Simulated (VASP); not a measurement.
# NaOs: electronic free energy of the static lattice less the lowest against volume, fitted and tested on a withheld row

System: NaOs, 1 Os and 1 Na in the cell, space group Amm2. It takes the structure of a Materials Project entry for NaPt (space group 187 there), with some of its atoms replaced by other elements, volume scaled by an estimate. From the study “A VASP study of NaOs (PBE): structure first, properties next”.

Method: PBE; plane waves and PAW (Os, Na_pv); invented cell (VASP 6.6.1). Settings shared by all rows: PAW datasets (Os, Na_pv), PAW release PBE 64, 5×11×11 k-mesh, ENCUT 400 eV, ISMEAR 1, SIGMA 0.2 eV. The k-sampling is coarse for a metal, so the Fermi level, pressures and the shape of the cell carry errors. With an odd electron count and no spin the cell is a metal by construction. All values are for a static lattice at zero temperature.

Each row is one run; the cell is scaled evenly and the fractional positions agree within 0.0002.

Results; the value marked ? is withheld:

| volume (Å³/atom) | electronic free energy of the static lattice less the lowest (meV/atom) |
| --- | --- |
| 15.492 | 30.90 |
| 15.822 | 13.58 |
| 16.151 | 3.56 |
| 16.481 | 0.00 |
| 16.81 | 2.21 |
| 17.14 | 9.54 |
| 17.47 | ? |

Q: What electronic free energy of the static lattice less the lowest should the row at volume = 17.47 Å³/atom hold? Fit a suitable law to the other rows.

**Law.** Energy against volume follows the Birch–Murnaghan form, which is a polynomial in the Eulerian strain: third order, a cubic in t = (V/16.481)^(−2/3) − 1. In symbols, E = c0 + c1 t + c2 t² + c3 t³, with electronic free energy of the static lattice less the lowest in meV/atom.

**Fit.** Least squares on 6 rows gives c0 = 0.0038345, c1 = 41.9774, c2 = 16133.3 and c3 = 6811.17.

| volume (Å³/atom) | t | computed | fit | computed − fit |
| --- | --- | --- | --- | --- |
| 15.492 | 0.042119 | 30.90 | 30.902 | -0.002 |
| 15.822 | 0.027578 | 13.58 | 13.574 | 0.006 |
| 16.151 | 0.013575 | 3.56 | 3.564 | -0.004 |
| 16.481 | 0 | 0.00 | 0.004 | -0.004 |
| 16.81 | -0.013091 | 2.21 | 2.204 | 0.006 |
| 17.14 | -0.025799 | 9.54 | 9.542 | -0.002 |

The slope vanishes at t = -0.001302, so the minimum lies at V = 16.481 × (1 + t)^(−3/2) = 16.51 Å³/atom. There B = V d²E/dV² = (4/9)(1 + t)² (d²E/dt²) / V = 139 GPa.

Shape and fractional positions are held, so this modulus can lie above that of a cell free to relax.

**Prediction.** At volume = 17.47 Å³/atom, t = -0.038106, so the law predicts 21.454 meV/atom. The computed value is 21.46 meV/atom, within one unit of its last digit of the prediction. The row lies beyond the fitted rows, so this is an extrapolation. The miss is of the size of the rounding of the printed values.

Wall times in the study that this comes from, which may hold more runs than are used here (VASP, SCF, PBE, NaOs, 2 atoms, k-mesh 5×11×11, cutoff 400 eV): 7 runs, 13 to 14 s each, on 1 MPI rank of Intel Xeon Platinum 8259CL at 2.50GHz (Skylake/Cascade Lake), shared host.

[Hosts, paths, dates, database ids (printed as entryN), source tags and the programs' standing remarks are cut or masked in the printed files.]

[A measured line is paired with the nearest computed mode of its activity, which favours agreement.]

[In band tables of VASP the shares of atoms and orbitals are scaled to a sum of 1 inside the atoms' spheres.]
